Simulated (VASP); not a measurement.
# ZrSeS (P3m1) in VASP: single point with PBEsol

Aim: the single point of ZrSeS with PBEsol.

Program: VASP 6.6.1. These are calculated values, not measurements. Logs are shortened: lines on timing, memory, paths and dates and some standing lists are left out, and cuts for length are marked.

## (1) The cell of the first run

Symmetry: P3m1, No. 156, trigonal system. The conventional cell has a = 3.750 Å, b = 3.750 Å, c = 6.235 Å, α = 90.00°, β = 90.00°, γ = 120.00°. Within 3.4 Å of Zr (site symmetry 3m) lie 3 S at 2.57 Å and 3 Se at 2.70 Å. Se (site symmetry 3m) has 3 Zr at 2.70 Å within 3.6 Å. Within 3.4 Å of S (site symmetry 3m) lie 3 Zr at 2.57 Å.

## (2) Single point, PBEsol

File INCAR:

```
ALGO     = Normal         # electronic algorithm
EDIFF    = 1E-6           # SCF threshold, eV
ENCUT    = 500            # plane-wave cutoff, eV
GGA      = PS             # functional
GGA_COMPAT= F            
ISIF     = 2              # what is computed and relaxed
ISMEAR   = -1             # smearing method
LASPH    = T              # aspherical terms in the spheres
LCHARG   = F              # write CHGCAR
LREAL    = F              # projectors in reciprocal space
LWAVE    = F              # write WAVECAR
NBANDS   = 19             # bands
NELM     = 120            # most SCF steps
PREC     = Accurate       # precision mode
SIGMA    = 0.05           # smearing width, eV
```

File KPOINTS:

```
k-points
0
Gamma
  6 6 2
```

File POSCAR:

```
ZrSeS
1.0
    3.7500238300      0.0000000000      0.0000000000
   -1.8750119200      3.2476159000      0.0000000000
    0.0000000000      0.0000000000      6.2348208900
Zr Se S
1 1 1
Direct
    0.6666666700      0.3333333300      0.0125095500
    0.3333333300      0.6666666700      0.7533784300
    0.0000000000      0.0000000000      0.2341120300
```

Potentials or basis: VASP PAW PBE potentials, release 64 (Zr_sv, Se, S).

Command:

```
> cat potpaw_PBE.64/Zr_sv/POTCAR potpaw_PBE.64/Se/POTCAR potpaw_PBE.64/S/POTCAR > POTCAR
> mpirun -np 1 vasp_std > vasp.out
```

OUTCAR:

```text
EDIFF = 1E-6
   ENCUT = 500
   GGA = PS
   ISIF = 2
   ISMEAR = -1
   LASPH = T
   LREAL = F
   NELM = 120
   PREC = Accurate

 ion  position               nearest neighbor table
   1  0.667  0.333  0.013-   3 2.57   3 2.57   3 2.57   2 2.70   2 2.70   2 2.70
   2  0.333  0.667  0.753-   1 2.70   1 2.70   1 2.70
   3  0.000  0.000  0.234-   1 2.57   1 2.57   1 2.57

  LATTYP: Found a hexagonal cell.
 ALAT       =     3.7500238300
 C/A-ratio  =     1.6626083387

  Lattice vectors:

 A1 = (   3.7500238300,   0.0000000000,   0.0000000000)
 A2 = (  -1.8750119200,   3.2476159000,   0.0000000000)
 A3 = (   0.0000000000,   0.0000000000,   6.2348208900)

Analysis of symmetry for initial positions (statically):
=====================================================================
 Subroutine PRICEL returns:
 Original cell was already a primitive cell.

 Routine SETGRP: Setting up the symmetry group for a
 hexagonal supercell.

 Subroutine GETGRP returns: Found  6 space group operations
 (whereof  6 operations were pure point group operations)
 out of a pool of 24 trial point group operations.

The static configuration has the point symmetry C_3v.

Analysis of symmetry for dynamics (positions and initial velocities):
=====================================================================
 Subroutine PRICEL returns:
 Original cell was already a primitive cell.

 Routine SETGRP: Setting up the symmetry group for a
 hexagonal supercell.

 Subroutine GETGRP returns: Found  6 space group operations
 (whereof  6 operations were pure point group operations)
 out of a pool of 24 trial point group operations.

The dynamic configuration has the point symmetry C_3v.

 Subroutine INISYM returns: Found  6 space group operations
 (whereof  6 operations are pure point group operations),
 and found     1 'primitive' translations

----------------------------------------------------------------------------------------

                                     Primitive cell

  volume of cell :      75.9316

  direct lattice vectors                    reciprocal lattice vectors
     3.750023830  0.000000000  0.000000000     0.266664972  0.153959094  0.000000000
    -1.875011920  3.247615900  0.000000000     0.000000000  0.307918187  0.000000000
     0.000000000  0.000000000  6.234820890     0.000000000  0.000000000  0.160389531

  length of vectors
     3.750023830  3.750023831  6.234820890     0.307918187  0.307918187  0.160389531

  position of ions in fractional coordinates (direct lattice)
     0.666666670  0.333333330  0.012509550
     0.333333330  0.666666670  0.753378430
     0.000000000  0.000000000  0.234112030

  ion indices of the primitive-cell ions
   primitive index   ion index
                 1           1
                 2           2
                 3           3

----------------------------------------------------------------------------------------

 KPOINTS: k-points

Automatic generation of k-mesh.
 Grid dimensions read from file:
 generate k-points for:    6    6    2

 Generating k-lattice:

  Cartesian coordinates                     Fractional coordinates (reciprocal lattice)
     0.044444162  0.025659849  0.000000000     0.166666667  0.000000000  0.000000000
     0.000000000  0.051319698  0.000000000     0.000000000  0.166666667  0.000000000
     0.000000000  0.000000000  0.080194766     0.000000000  0.000000000  0.500000000

  Length of vectors
     0.051319698  0.051319698  0.080194766

  Shift w.r.t. Gamma in fractional coordinates (k-lattice)
     0.000000000  0.000000000  0.000000000

 Subroutine IBZKPT returns following result:
 ===========================================

 Found     14 irreducible k-points:

 Following reciprocal coordinates:
            Coordinates               Weight
  0.000000  0.000000  0.000000      1.000000
  0.166667  0.000000  0.000000      6.000000
  0.333333  0.000000  0.000000      6.000000
  0.500000  0.000000  0.000000      3.000000
  0.166667  0.166667  0.000000      6.000000
  0.333333  0.166667  0.000000     12.000000
  0.333333  0.333333  0.000000      2.000000
  0.000000  0.000000  0.500000      1.000000
  0.166667  0.000000  0.500000      6.000000
  0.333333  0.000000  0.500000      6.000000
  0.500000  0.000000  0.500000      3.000000
  0.166667  0.166667  0.500000      6.000000
  0.333333  0.166667  0.500000     12.000000
  0.333333  0.333333  0.500000      2.000000
   k-points           NKPTS =     14   k-points in BZ     NKDIM =     14   number of bands    NBANDS=     19
   number of dos      NEDOS =    301   number of ions     NIONS =      3
   total plane-waves  NPLWV =  37632
   dimension x,y,z NGX =    28 NGY =   28 NGZ =   48
   dimension x,y,z NGXF=    56 NGYF=   56 NGZF=   96
   ions per type =               1   1   1
   NGX,Y,Z   is equivalent  to a cutoff of  12.41, 12.41, 12.80 a.u.
   NGXF,Y,Z  is equivalent  to a cutoff of  24.83, 24.83, 25.60 a.u.
 SYSTEM =  unknown system
   PREC   = accura    normal or accurate (medium, high low for compatibility)
   ISTART =      0    job   : 0-new  1-cont  2-samecut
   ICHARG =      2    charge: 1-file 2-atom 10-const
   ISPIN  =      1    spin polarized calculation?
   LNONCOLLINEAR =      F non collinear calculations
   LSORBIT =      F    spin-orbit coupling
   LASPH  =      T    aspherical Exc in radial PAW
   ENCUT  =  500.0 eV  36.75 Ry    6.06 a.u.   6.84  6.84 11.37*2*pi/ulx,y,z
   NELM   =    120;   NELMIN=  2; NELMDL= -5     # of ELM steps
   EDIFF  = 0.1E-05   stopping-criterion for ELM
   LREAL  =      F    real-space projection
   EDIFFG = 0.1E-04   stopping-criterion for IOM
   NSW    =      0    number of steps for IOM
   IBRION =     -1    ionic relax: 0-MD 1-quasi-New 2-CG
   NFREE  =      0    steps in history (QN), initial steepest desc. (CG)
   ISIF   =      2    stress and relaxation
   ISYM   =      2    0-nonsym 1-usesym 2-fastsym
   POTIM  = 0.5000    time-step for ionic-motion
   TEBEG  =    0.0;   TEEND  =   0.0 temperature during run
   PSTRESS=    0.0 pullay stress
   NELECT =      24.0000    total number of electrons
   NUPDOWN=      -1.0000    fix difference up-down
   EMIN   =  10.00;   EMAX   =-10.00  energy-range for DOS
   EFERMI =   0.00;   METHOD = LEGACY
   ISMEAR =    -1;   SIGMA  =   0.05  broadening in eV -4-tet -1-fermi 0-gaus
   EFERMI_NEDOS =   21; number of points for ismear=-14 and -15
   IALGO  =     38    algorithm
   IMIX   =      4    mixing-type and parameters
     AMIX     =   0.40;   BMIX     =  1.00
     AMIX_MAG =   1.60;   BMIX_MAG =  1.00
  volume/ion in A,a.u.               =      25.31       170.80
  Fermi-wavevector in a.u.,A,eV,Ry     =   1.115161  2.107349 16.919997  1.243585
  Thomas-Fermi vector in A             =   2.251763
   LORBIT       =      0    0 simple, 1 ext, 2 COOP (PROOUT), +10 PAW based schemes
   GGA     = PS    functional components
   LHFCALC =     F    Hartree Fock is set to
   AEXX    =    0.0000 exact exchange contribution
   IVDW    =     0    specifies the selected vdW correction
   LEPSILON=     F    determine dielectric tensor
   LRPA    =     F    only Hartree local field effects (RPA)
 non-spin polarized calculation
  energy-cutoff  :      500.00
  volume of cell :       75.93
 maximum number of plane-waves:      1943
 NGX is ok and might be reduce to    28
   NGX = 13   NGY = 13   NGZ = 23

 number of electron      24.0000000 magnetization

 Free energy of the ion-electron system (eV)
  ---------------------------------------------------
  ext. energy  EPLUGINS =         0.00000000
  ---------------------------------------------------
  free energy    TOTEN  =       -21.64233755 eV

  energy without entropy =      -21.64220959  energy(sigma->0) =      -21.64227357

 E-fermi :   4.2409     XC(G=0):  -9.4474

 val. band max:        3.9442701405   @ k =   0.0000   0.0000   0.0000
 cond. band min:       4.5538946907   @ k =   0.5000   0.0000   0.5000
 fundamental gap:      0.6096245501
 Fermi energy:         4.2409304942

 k-point     1 :       0.0000    0.0000    0.0000
  band No.  band energies     occupation
      1     -45.2620      2.00000
      2     -23.3456      2.00000
      3     -23.2170      2.00000
      4     -23.2170      2.00000
      5      -8.9663      2.00000
      6      -7.7067      2.00000
[... 11 lines left out ...]
     18       8.7642      0.00000
     19       9.3615      0.00000

 k-point     2 :       0.1667    0.0000    0.0000
  band No.  band energies     occupation
      1     -45.2584      2.00000
      2     -23.3339      2.00000
      3     -23.2708      2.00000
      4     -23.2286      2.00000
      5      -8.7147      2.00000
      6      -7.7412      2.00000
[... 11 lines left out ...]
     18       9.9758      0.00000
     19      10.9339      0.00000

 k-point     3 :       0.3333    0.0000    0.0000
  band No.  band energies     occupation
      1     -45.2512      2.00000
      2     -23.3775      2.00000
      3     -23.3091      2.00000
      4     -23.2517      2.00000
      5      -8.1895      2.00000
      6      -7.7750      2.00000
[... 11 lines left out ...]
     18      10.7448      0.00000
     19      11.4236      0.00000

 k-point     4 :       0.5000    0.0000    0.0000
  band No.  band energies     occupation
      1     -45.2477      2.00000
      2     -23.4292      2.00000
      3     -23.2973      2.00000
      4     -23.2632      2.00000
      5      -8.0177      2.00000
      6      -7.6577      2.00000
[... 187 lines left out ...]
     18      11.6163      0.00000
     19      12.0558      0.00000

 k-point    13 :       0.3333    0.1667    0.5000
  band No.  band energies     occupation
      1     -45.2476      2.00000
      2     -23.4014      2.00000
      3     -23.2990      2.00000
      4     -23.2903      2.00000
      5      -7.9757      2.00000
      6      -7.6998      2.00000
[... 11 lines left out ...]
     18      10.5307      0.00000
     19      11.2090      0.00000

 k-point    14 :       0.3333    0.3333    0.5000
  band No.  band energies     occupation
      1     -45.2459      2.00000
      2     -23.3667      2.00000
      3     -23.3584      2.00000
      4     -23.2921      2.00000
      5      -7.8252      2.00000
      6      -7.7082      2.00000
[... 11 lines left out ...]
     18      11.5698      0.00000
     19      11.6528      0.00000

------------------------ aborting loop because EDIFF is reached ----------------------------------------

  FORCE on cell =-STRESS in cart. coord.  units (eV):
  Direction    XX          YY          ZZ          XY          YZ          ZX
  --------------------------------------------------------------------------------------
  -------------------------------------------------------------------------------------
  Total       -1.2977525     -1.2977525     -0.5922520      0.0000000      0.0000000     -0.0000000
  in kB      -27.3829221    -27.3829220    -12.4966739      0.0000000      0.0000000     -0.0000000
  external PRESSURE =     -22.4208393 kB  Pullay stress =       0.0000000 kB

 VOLUME and BASIS-vectors are now :
 -----------------------------------------------------------------------------
  energy-cutoff  :      500.00
  volume of cell :       75.93
      direct lattice vectors                 reciprocal lattice vectors
     3.750023830  0.000000000  0.000000000     0.266664972  0.153959094  0.000000000
    -1.875011920  3.247615900  0.000000000     0.000000000  0.307918187  0.000000000
     0.000000000  0.000000000  6.234820890     0.000000000  0.000000000  0.160389531

 POSITION                                       TOTAL-FORCE (eV/Angst)
 -----------------------------------------------------------------------------------
      1.87501      1.08254      0.07799        -0.000000      0.000000      0.096095
     -0.00000      2.16508      4.69718         0.000000     -0.000000      0.080409
      0.00000      0.00000      1.45965        -0.000000      0.000000     -0.176504
 -----------------------------------------------------------------------------------
    total drift:                               -0.000026      0.000015      0.000431

  FREE ENERGIE OF THE ION-ELECTRON SYSTEM (eV)
  ---------------------------------------------------
  free  energy   TOTEN  =       -21.6423375518 eV

  energy  without entropy=      -21.6422095852  energy(sigma->0) =      -21.64227357
```

It took 35 s on 1 thread of Intel Xeon 8259CL, shared host; peak memory 0.19 GiB.

What came out:

| Property | Result |
| --- | --- |
| Free energy | -21.6423 eV |
| Pressure | -2.2 GPa |
| Largest force | 0.177 eV/Å |
| Band gap on the k mesh | 0.61 eV, indirect (least direct gap 1.21 eV) |

Forces on the atoms (eV/Å):
```
Zr   0.000  0.000  0.096
Se   0.000  0.000  0.080
S    0.000  0.000 -0.177
```

Caveat: the k points lie up to 0.50 Å⁻¹ apart; the PAW data sets were made with another functional, which shifts forces and pressure a little; this functional lacks dispersion, which binds the layers, so the pressure and a relaxed spacing across them are unreliable. A k mesh can miss the band edges.
